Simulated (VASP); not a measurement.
## A first-principles U for ZnCu2SnSe4

What U does ZnCu2SnSe4 call for? The start is a computed cell from the Materials Project.

Main program and level: VASP 6.6.1; PBE, spin-polarised from a ferromagnetic start; plane waves and PAW (Cu, Cu, Sn, Se, Zn), in the first sound run; inputs show where later runs differ.

## Step 1: The starting structure

The structure is tetragonal, space group I-4 (No. 82). The conventional cell has a = 5.771 Å, b = 5.771 Å, c = 11.480 Å, α = 90.00°, β = 90.00°, γ = 90.00°. Nearest to Cu lie 4 Se at 2.44 Å. Sn has 4 Se at 2.62 Å nearest. Nearest to Se lie 2 Cu at 2.44 Å and 1 Zn at 2.49 Å and 1 Sn at 2.62 Å. Zn has 4 Se at 2.49 Å nearest. Farther neighbours and most contacts between anions are not listed.

Coordinates:

```cif
data_structure
_symmetry_space_group_name_H-M 'I-4'
_symmetry_Int_Tables_number 82
_cell_length_a 5.7713
_cell_length_b 5.7713
_cell_length_c 11.4797
_cell_angle_alpha 90.000
_cell_angle_beta 90.000
_cell_angle_gamma 90.000
_cell_volume 382.36
loop_
_atom_site_label
_atom_site_type_symbol
_atom_site_symmetry_multiplicity
_atom_site_Wyckoff_symbol
_atom_site_fract_x
_atom_site_fract_y
_atom_site_fract_z
_atom_site_occupancy
Cu1 Cu 2 a 0.00000 0.00000 0.00000 1
Cu2 Cu 2 d 0.50000 0.00000 0.25000 1
Sn1 Sn 2 b 0.50000 0.50000 0.00000 1
Se1 Se 8 g 0.75973 0.23349 0.12998 1
Zn1 Zn 2 c 0.00000 0.50000 0.25000 1
```

## Step 2: Ground state

The shifted atom is typed as a species of its own, and density and orbitals are saved as the common start.

The input, INCAR:

```
SYSTEM = ZnCu2SnSe4
PREC = Normal
ENCUT = 360
EDIFF = 1E-06
NELM = 150
ISMEAR = 0
SIGMA = 0.05
LREAL = .FALSE.
ALGO = Normal
GGA = PE
NBANDS = 40
ISPIN = 2
MAGMOM = 0.6 0.6 0 0 0 0 0 0
LASPH = .TRUE.
LMAXMIX = 4
LORBIT = 11
LWAVE = .TRUE.
LCHARG = .TRUE.
KPAR = 2
AMIX = 0.2
BMIX = 1E-04
AMIX_MAG = 0.8
BMIX_MAG = 1E-04
```

The input, POSCAR:

```
ZnCu2SnSe4
1.0
   -2.8856370000      2.8856370000      5.7398310000
    2.8856370000     -2.8856370000      5.7398310000
    2.8856370000      2.8856370000     -5.7398310000
Cu Cu Sn Se Zn
1 1 1 4 1
Direct
    0.0000000000      0.0000000000      0.0000000000
    0.2500000000      0.7500000000      0.5000000000
    0.5000000000      0.5000000000      0.0000000000
    0.3634660000      0.8897130000      0.9932200000
    0.8964930000      0.3702460000      0.0067800000
    0.1102870000      0.1035070000      0.4737530000
    0.6297540000      0.6365340000      0.5262470000
    0.7500000000      0.2500000000      0.5000000000
```

The input, KPOINTS:

```
Automatic mesh
0
Gamma
4 4 4
0 0 0
```

The projector-augmented-wave data sets are Cu, Cu, Sn, Se and Zn (PBE family, release 64).

Started as:

```bash
> mpirun -np 2 vasp_std
```

The log of the run:

```text
[banner, memory and clock lines left out]
running    2 mpi-ranks, on    1 nodes
 distrk:  each k-point on    1 cores,    2 groups
 distr:  one band on    1 cores,    1 groups

 POSCAR found type information on POSCAR CuCuSnSeZn
 POSCAR found :  5 types and       8 ions
 LDA part: xc-table for (Slater+PW92), standard interpolation
 POSCAR, INCAR and KPOINTS ok, starting setup
 FFT: planning ... GRIDC
 FFT: planning ... GRID_SOFT
 FFT: planning ... GRID
 WAVECAR not read
 entering main loop
       N       E                     dE             d eps       ncg     rms          rms(c)
DAV:   1     0.445120398992E+03    0.44512E+03   -0.20422E+04  2240   0.122E+03
DAV:   2     0.229746971259E+02   -0.42215E+03   -0.40258E+03  2312   0.320E+02
DAV:   3    -0.286482736758E+02   -0.51623E+02   -0.50099E+02  3048   0.130E+02
DAV:   4    -0.312316485298E+02   -0.25834E+01   -0.25667E+01  2888   0.301E+01
DAV:   5    -0.313336026515E+02   -0.10195E+00   -0.10184E+00  3024   0.551E+00    0.130E+01
DAV:   6    -0.300790314472E+02    0.12546E+01   -0.11335E+01  3488   0.565E+01    0.720E+00
DAV:   7    -0.297024331690E+02    0.37660E+00   -0.19964E+00  3536   0.272E+01    0.564E+00
DAV:   8    -0.296451819175E+02    0.57251E-01   -0.79095E-01  3696   0.118E+01    0.390E+00
DAV:   9    -0.296388127493E+02    0.63692E-02   -0.76840E-01  3168   0.177E+01    0.157E+00
DAV:  10    -0.296103599814E+02    0.28453E-01   -0.96324E-02  3352   0.640E+00    0.659E-01
DAV:  11    -0.296034386464E+02    0.69213E-02   -0.24466E-02  3528   0.295E+00    0.244E-01
DAV:  12    -0.296031579186E+02    0.28073E-03   -0.10730E-02  3568   0.116E+00    0.933E-02
DAV:  13    -0.296033084788E+02   -0.15056E-03   -0.10545E-03  3120   0.266E-01    0.755E-02
DAV:  14    -0.296033215932E+02   -0.13114E-04   -0.46601E-05  3304   0.973E-02    0.495E-02
DAV:  15    -0.296033379161E+02   -0.16323E-04   -0.16005E-04  3504   0.216E-01    0.101E-02
DAV:  16    -0.296033408564E+02   -0.29403E-05   -0.26910E-05  2664   0.367E-02    0.697E-03
DAV:  17    -0.296033408214E+02    0.35021E-07   -0.27384E-06  2184   0.112E-02
   1 F= -.29603341E+02 E0= -.29602854E+02  d E =-.974271E-03  mag=    -0.0001
 writing wavefunctions
```

The job ended after 91 s (2 MPI ranks of AMD EPYC 7R43, shared host; peak memory 0.59 GiB; 3 min of CPU time).

The logs omit lines about the potential files and the build; timing stands in the text.

Parts of OUTCAR (step 2):

```text
ion  position               nearest neighbor table
   1  0.000  0.000  0.000-   4 2.44   5 2.44   6 2.44   7 2.44
   2  0.250  0.750  0.500-   4 2.44   6 2.44   7 2.44   5 2.44
   3  0.500  0.500  0.000-   7 2.62   4 2.62   5 2.62   6 2.62
   4  0.363  0.890  0.993-   2 2.44   1 2.44   8 2.49   3 2.62
   5  0.896  0.370  0.007-   2 2.44   1 2.44   8 2.49   3 2.62
   6  0.110  0.104  0.474-   2 2.44   1 2.44   8 2.49   3 2.62
   7  0.630  0.637  0.526-   2 2.44   1 2.44   8 2.49   3 2.62
   8  0.750  0.250  0.500-   5 2.49   6 2.49   7 2.49   4 2.49

  LATTYP: Found a body centered tetragonal cell.
 ALAT       =     5.7712740000
 C/A-ratio  =     1.9891036191

 Subroutine GETGRP returns: Found  4 space group operations
 (whereof  4 operations were pure point group operations)

The static configuration has the point symmetry S_4 .

 Found     14 irreducible k-points:

   k-points           NKPTS =     14   k-points in BZ     NKDIM =     14   number of bands    NBANDS=     40

   dimension x,y,z NGX =    36 NGY =   36 NGZ =   36
   dimension x,y,z NGXF=    72 NGYF=   72 NGZF=   72

   ENCUT  =  360.0 eV  26.46 Ry    5.14 a.u.  10.90 10.90 10.90*2*pi/ulx,y,z

   NELECT =      62.0000    total number of electrons

 k-points in reciprocal lattice and weights: Automatic mesh
   0.00000000  0.00000000  0.00000000       0.016
   0.25000000  0.00000000  0.00000000       0.125
   0.50000000  0.00000000  0.00000000       0.062
   0.25000000  0.25000000  0.00000000       0.125
   0.50000000  0.25000000  0.00000000       0.125
   0.50000000 -0.25000000 -0.25000000       0.125
  -0.25000000  0.25000000  0.00000000       0.062
   0.50000000  0.50000000  0.00000000       0.031
   0.25000000  0.25000000  0.25000000       0.031
[...]
-0.25000000 -0.25000000  0.25000000       0.031
   0.50000000  0.50000000  0.50000000       0.016

 average (electrostatic) potential at core
       1 -67.2386       2 -67.2103       3 -46.8434       4 -55.3684       5 -55.3684
       6 -55.3684       7 -55.3684       8 -36.2394

 E-fermi :   3.2270

 spin component 1
 k-point     1 :       0.0000    0.0000    0.0000
  band No.  band energies     occupation
    ...
     27       1.6223      1.00000
     28       1.7491      1.00000
     29       2.9505      1.00000
     30       3.1938      0.82624
     31       3.1938      0.82618
     32       3.2410      0.34628
     33       4.9865      0.00000
     34       5.4974      0.00000
     35       6.6255      0.00000
     36       6.6255      0.00000
    ...

 k-point     2 :       0.2500    0.0000    0.0000
  band No.  band energies     occupation
    ...
     27       1.7397      1.00000
     28       1.8764      1.00000
     29       2.1736      1.00000
     30       2.7264      1.00000
     31       3.0085      1.00000
     32       4.1628      0.00000
     33       5.7661      0.00000
     34       5.8323      0.00000
     35       6.2602      0.00000
     36       6.4677      0.00000
    ...

 k-point     3 :       0.5000    0.0000    0.0000
  band No.  band energies     occupation
    ...
     27       1.8482      1.00000
     28       2.0310      1.00000
     29       2.1038      1.00000
     30       2.1769      1.00000
     31       2.6881      1.00000
     32       4.5017      0.00000
     33       5.9994      0.00000
     34       6.1146      0.00000
     35       7.0100      0.00000
     36       7.0803      0.00000
    ...

 k-point     4 :       0.2500    0.2500    0.0000
  band No.  band energies     occupation
    ...
     27       1.7988      1.00000
     28       1.9362      1.00000
     29       2.1814      1.00000
     30       2.8157      1.00000
     31       2.8511      1.00000
     32       3.8814      0.00000
     33       5.4715      0.00000
     34       5.8909      0.00000
     35       6.0898      0.00000
     36       6.7482      0.00000
    ...

 k-point     5 :       0.5000    0.2500    0.0000
  band No.  band energies     occupation
    ...
     27       1.9628      1.00000
     28       2.1169      1.00000
     29       2.2213      1.00000
     30       2.5061      1.00000
     31       2.6352      1.00000
     32       4.0617      0.00000
     33       5.6582      0.00000
     34       6.1172      0.00000
     35       6.5914      0.00000
     36       7.0776      0.00000
    ...

 k-point     6 :       0.5000   -0.2500   -0.2500
  band No.  band energies     occupation
    ...
     27       1.9452      1.00000
     28       2.0474      1.00000
     29       2.3126      1.00000
     30       2.5099      1.00000
     31       2.6447      1.00000
     32       4.0675      0.00000
     33       5.6394      0.00000
     34       6.1368      0.00000
     35       6.5567      0.00000
     36       7.0478      0.00000
    ...

  Total        0.2066020      0.2066020      0.3289583      0.0000000      0.0000000      0.0000000
  in kB        1.7314210      1.7314210      2.7568232      0.0000004      0.0000000      0.0000000
  external PRESSURE =       2.0732217 kB  Pullay stress =       0.0000000 kB

  energy-cutoff  :      360.00
  volume of cell :      191.18
      direct lattice vectors                 reciprocal lattice vectors
    -2.885637000  2.885637000  5.739831000     0.000000000  0.173271967  0.087110579
     2.885637000 -2.885637000  5.739831000     0.173271967  0.000000000  0.087110579
     2.885637000  2.885637000 -5.739831000     0.173271967  0.173271967  0.000000000

 POSITION                                       TOTAL-FORCE (eV/Angst)
 -----------------------------------------------------------------------------------
      0.00000      0.00000      0.00000        -0.000000     -0.000000     -0.000000
      2.88564     -0.00000      2.86992         0.000000      0.000000     -0.000000
      0.00000      0.00000      5.73983        -0.000000      0.000000     -0.000000
      4.38463      1.34751      1.49212        -0.015380     -0.088383      0.019049
     -1.49899      1.53812      7.23195         0.015380      0.088383      0.019049
      1.34751      1.38664     -1.49212        -0.088383      0.015380     -0.019049
      1.53812      1.49899      4.24771         0.088383     -0.015380     -0.019049
     -0.00000      2.88564      2.86992        -0.000000      0.000000      0.000000
 -----------------------------------------------------------------------------------
    total drift:                                0.000228      0.000231      0.000161

  FREE ENERGIE OF THE ION-ELECTRON SYSTEM (eV)
  ---------------------------------------------------
  free  energy   TOTEN  =       -29.6033408214 eV

  energy  without entropy=      -29.6023665507  energy(sigma->0) =      -29.60285369

 total charge
# of ion       s       p       d       tot
------------------------------------------
    1        0.362   0.316   9.257   9.935
    2        0.361   0.319   9.258   9.938
    3        1.381   1.485   0.220   3.085
    4        1.453   2.347   0.042   3.843
    5        1.453   2.347   0.042   3.843
    6        1.453   2.347   0.042   3.843
    7        1.453   2.347   0.042   3.843
    8        0.539   0.417   9.775  10.732
--------------------------------------------------
tot          8.457  11.927  28.678  49.062

 magnetization (x)
# of ion       s       p       d       tot
------------------------------------------
    1       -0.000  -0.000  -0.000  -0.000
    2       -0.000  -0.000  -0.000  -0.000
    3        0.000   0.000   0.000   0.000
    4        0.000  -0.000   0.000  -0.000
    5        0.000  -0.000   0.000  -0.000
    6        0.000  -0.000   0.000  -0.000
    7        0.000  -0.000   0.000  -0.000
    8        0.000   0.000  -0.000   0.000
--------------------------------------------------
tot         -0.000  -0.000  -0.000  -0.000

[... 6 further parts left out ...]
```

The gap is read on the k-mesh alone, so it is an upper bound where the band edges lie off the mesh. The gap is under twice the smearing width, so the edge states are partly filled and the run can't tell a small gap from a semimetal. The data set Sn keeps the semicore shell frozen, which is cheaper and a little less accurate.

Numbers from this step:

```yaml
electronic_cycles: 17
electrons: 62
free_energy_toten: -29.60 eV
energy_at_zero_smearing: -29.60 eV
fermi_energy: 3.227 eV
metallic: no
gap_on_the_k_mesh: 0.04710 eV
least_direct_gap_on_the_k_mesh: 0.04710 eV
```

The spin moment in the PAW sphere vanishes on all atoms.

Force by atom:

```csv
atom,x (eV/Å),y (eV/Å),z (eV/Å),size
Cu1,0.0000,0.0000,0.0000,0.0000
Cu2,0.0000,0.0000,0.0000,0.0000
Sn3,0.0000,0.0000,0.0000,0.0000
Se4,-0.0154,-0.0884,0.0190,0.0917
Se5,0.0154,0.0884,0.0190,0.0917
Se6,-0.0884,0.0154,-0.0190,0.0917
Se7,0.0884,-0.0154,-0.0190,0.0917
Zn8,0.0000,0.0000,0.0000,0.0000
```

## Step 3: Shifted potential, frozen density, alpha -0.2

This step: PBE, with a shift of one shell's potential, spin-polarised from a ferromagnetic start; plane waves and PAW (Cu, Cu, Sn, Se, Zn) (VASP 6.6.1).

With the density held, the shell's charge shows the bare response.

INCAR: that of step 2 with these lines changed.

```diff
@@ -16,4 +16,4 @@
 LORBIT = 11
-LWAVE = .TRUE.
-LCHARG = .TRUE.
+LWAVE = .FALSE.
+LCHARG = .FALSE.
 KPAR = 2
@@ -23 +23,7 @@
 BMIX_MAG = 1E-04
+LDAU = .TRUE.
+LDAUTYPE = 3
+LDAUL = 2 -1 -1 -1 -1
+LDAUU = -0.2 0 0 0 0
+LDAUJ = -0.2 0 0 0 0
+ICHARG = 11
```

POSCAR is that of step 2.

KPOINTS is that of step 2.

The WAVECAR or CHGCAR of an earlier step is read.

Started as:

```bash
> mpirun -np 2 vasp_std
```

The log of the run:

```text
[banner, memory and clock lines left out]
running    2 mpi-ranks, on    1 nodes
 distrk:  each k-point on    1 cores,    2 groups
 distr:  one band on    1 cores,    1 groups

 POSCAR found type information on POSCAR CuCuSnSeZn
 POSCAR found :  5 types and       8 ions
 LDA part: xc-table for (Slater+PW92), standard interpolation
 found WAVECAR, reading the header
 WARNING: stress and forces are not correct
 POSCAR, INCAR and KPOINTS ok, starting setup
 FFT: planning ... GRIDC
 FFT: planning ... GRID_SOFT
 FFT: planning ... GRID
 reading WAVECAR
 the WAVECAR file was read successfully
 charge density read from file: CHGCAR, ZnCu2SnSe4
magnetization read from file: component  1
 entering main loop
       N       E                     dE             d eps       ncg     rms          rms(c)
DAV:   1    -0.277514983953E+02   -0.27751E+02   -0.14288E-02  3864   0.406E+00
DAV:   2    -0.277520276709E+02   -0.52928E-03   -0.52928E-03  2544   0.330E-01
DAV:   3    -0.277520307413E+02   -0.30704E-05   -0.30701E-05  3048   0.363E-02
DAV:   4    -0.277520307655E+02   -0.24134E-07   -0.24311E-07  1680   0.320E-03
   1 F= -.27752031E+02 E0= -.27751539E+02  d E =-.984456E-03  mag=    -0.0001
```

Wall time 25 s (2 MPI ranks); peak memory 0.54 GiB.

From OUTCAR (step 3):

```text
The static configuration has the point symmetry S_4 .

 Found     14 irreducible k-points:

   NELECT =      62.0000    total number of electrons

 E-fermi :   3.2695

 spin component 1
 k-point     1 :       0.0000    0.0000    0.0000
  band No.  band energies     occupation
    ...
     27       1.7019      1.00000
     28       1.8888      1.00000
     29       2.9640      1.00000
     30       3.2367      0.82310
     31       3.2367      0.82304
     32       3.2828      0.35324
     33       4.9947      0.00000
     34       5.5074      0.00000
     35       6.6281      0.00000
     36       6.6281      0.00000
    ...

 k-point     2 :       0.2500    0.0000    0.0000
  band No.  band energies     occupation
    ...
     27       1.8025      1.00000
     28       1.9785      1.00000
     29       2.2409      1.00000
     30       2.7746      1.00000
     31       3.0536      1.00000
     32       4.1767      0.00000
     33       5.7734      0.00000
     34       5.8355      0.00000
     35       6.2618      0.00000
     36       6.4724      0.00000
    ...

 k-point     3 :       0.5000    0.0000    0.0000
  band No.  band energies     occupation
    ...
     27       1.9118      1.00000
     28       2.0985      1.00000
     29       2.1877      1.00000
     30       2.2414      1.00000
     31       2.7392      1.00000
     32       4.5055      0.00000
     33       6.0007      0.00000
     34       6.1159      0.00000
     35       7.0148      0.00000
     36       7.0844      0.00000
    ...

 k-point     4 :       0.2500    0.2500    0.0000
  band No.  band energies     occupation
    ...
     27       1.8615      1.00000
     28       2.0406      1.00000
     29       2.2388      1.00000
     30       2.8644      1.00000
     31       2.9009      1.00000
     32       3.8895      0.00000
     33       5.4740      0.00000
     34       5.8952      0.00000
     35       6.0942      0.00000
     36       6.7505      0.00000
    ...

  Total       -4.1851306     -4.1851306     -4.0425035      0.0000000      0.0000000     -0.0000000
  in kB      -35.0733381    -35.0733381    -33.8780567      0.0000000      0.0000000     -0.0000000
  external PRESSURE =     -34.6749109 kB  Pullay stress =       0.0000000 kB

 POSITION                                       TOTAL-FORCE (eV/Angst)
 -----------------------------------------------------------------------------------
      0.00000      0.00000      0.00000         0.000000     -0.000000      0.000000
      2.88564     -0.00000      2.86992         0.000000     -0.000000      0.000000
      0.00000      0.00000      5.73983         0.000000     -0.000000      0.000000
      4.38463      1.34751      1.49212         0.005776     -0.108186      0.008973
     -1.49899      1.53812      7.23195        -0.005776      0.108186      0.008973
      1.34751      1.38664     -1.49212        -0.108186     -0.005776     -0.008973
      1.53812      1.49899      4.24771         0.108186      0.005776     -0.008973
     -0.00000      2.88564      2.86992         0.000000     -0.000000      0.000000
 -----------------------------------------------------------------------------------
    total drift:                                0.000228      0.000230      0.000161

  FREE ENERGIE OF THE ION-ELECTRON SYSTEM (eV)
  ---------------------------------------------------
  free  energy   TOTEN  =       -27.7520307655 eV

  energy  without entropy=      -27.7510463096  energy(sigma->0) =      -27.75153854

 total charge
# of ion       s       p       d       tot
------------------------------------------
    1        0.362   0.317   9.216   9.895
    2        0.362   0.319   9.259   9.940
    3        1.385   1.487   0.220   3.091
    4        1.454   2.348   0.043   3.844
    5        1.454   2.348   0.043   3.844
    6        1.454   2.348   0.043   3.844
    7        1.454   2.348   0.043   3.844
    8        0.540   0.417   9.776  10.733
--------------------------------------------------
tot          8.463  11.933  28.642  49.038

 magnetization (x)
# of ion       s       p       d       tot
------------------------------------------
    1        0.000   0.000  -0.000  -0.000
    2        0.000   0.000  -0.000  -0.000
    3        0.000   0.000  -0.000   0.000
    4       -0.000  -0.000   0.000  -0.000
    5       -0.000  -0.000   0.000  -0.000
    6       -0.000  -0.000   0.000  -0.000
    7       -0.000  -0.000   0.000  -0.000
    8        0.000   0.000  -0.000   0.000
--------------------------------------------------
tot          0.000  -0.000  -0.000  -0.000

[... 8 parts as in an earlier step ...]

[... 9 further parts left out ...]
```

Numbers from this step:

```
electronic cycles              : 4
free energy (TOTEN)            : -27.75 eV
energy at zero smearing        : -27.75 eV
Fermi energy                   : 3.269 eV
gap on the k-mesh              : 0.04600 eV
least direct gap on the k-mesh : 0.04600 eV
```

Energy at zero smearing: -27.75154 eV.

(Continued in part 2 of 3.)

[Lines on the potential files, build, host, timing and source positions are cut from VASP's logs without a mark.]

[Logs are printed without paths, hosts, clocks, repeated set-up lines and the standing remarks that a program may print on its own settings, such as how far it seeks lower states.]

[Hosts, paths, dates, database ids (printed as entryN), source tags and the programs' standing remarks are cut or masked in the printed files.]

[Runs that stopped without an error message from VASP are left out.]

[In band tables of VASP the shares of atoms and orbitals are scaled to a sum of 1 inside the atoms' spheres.]
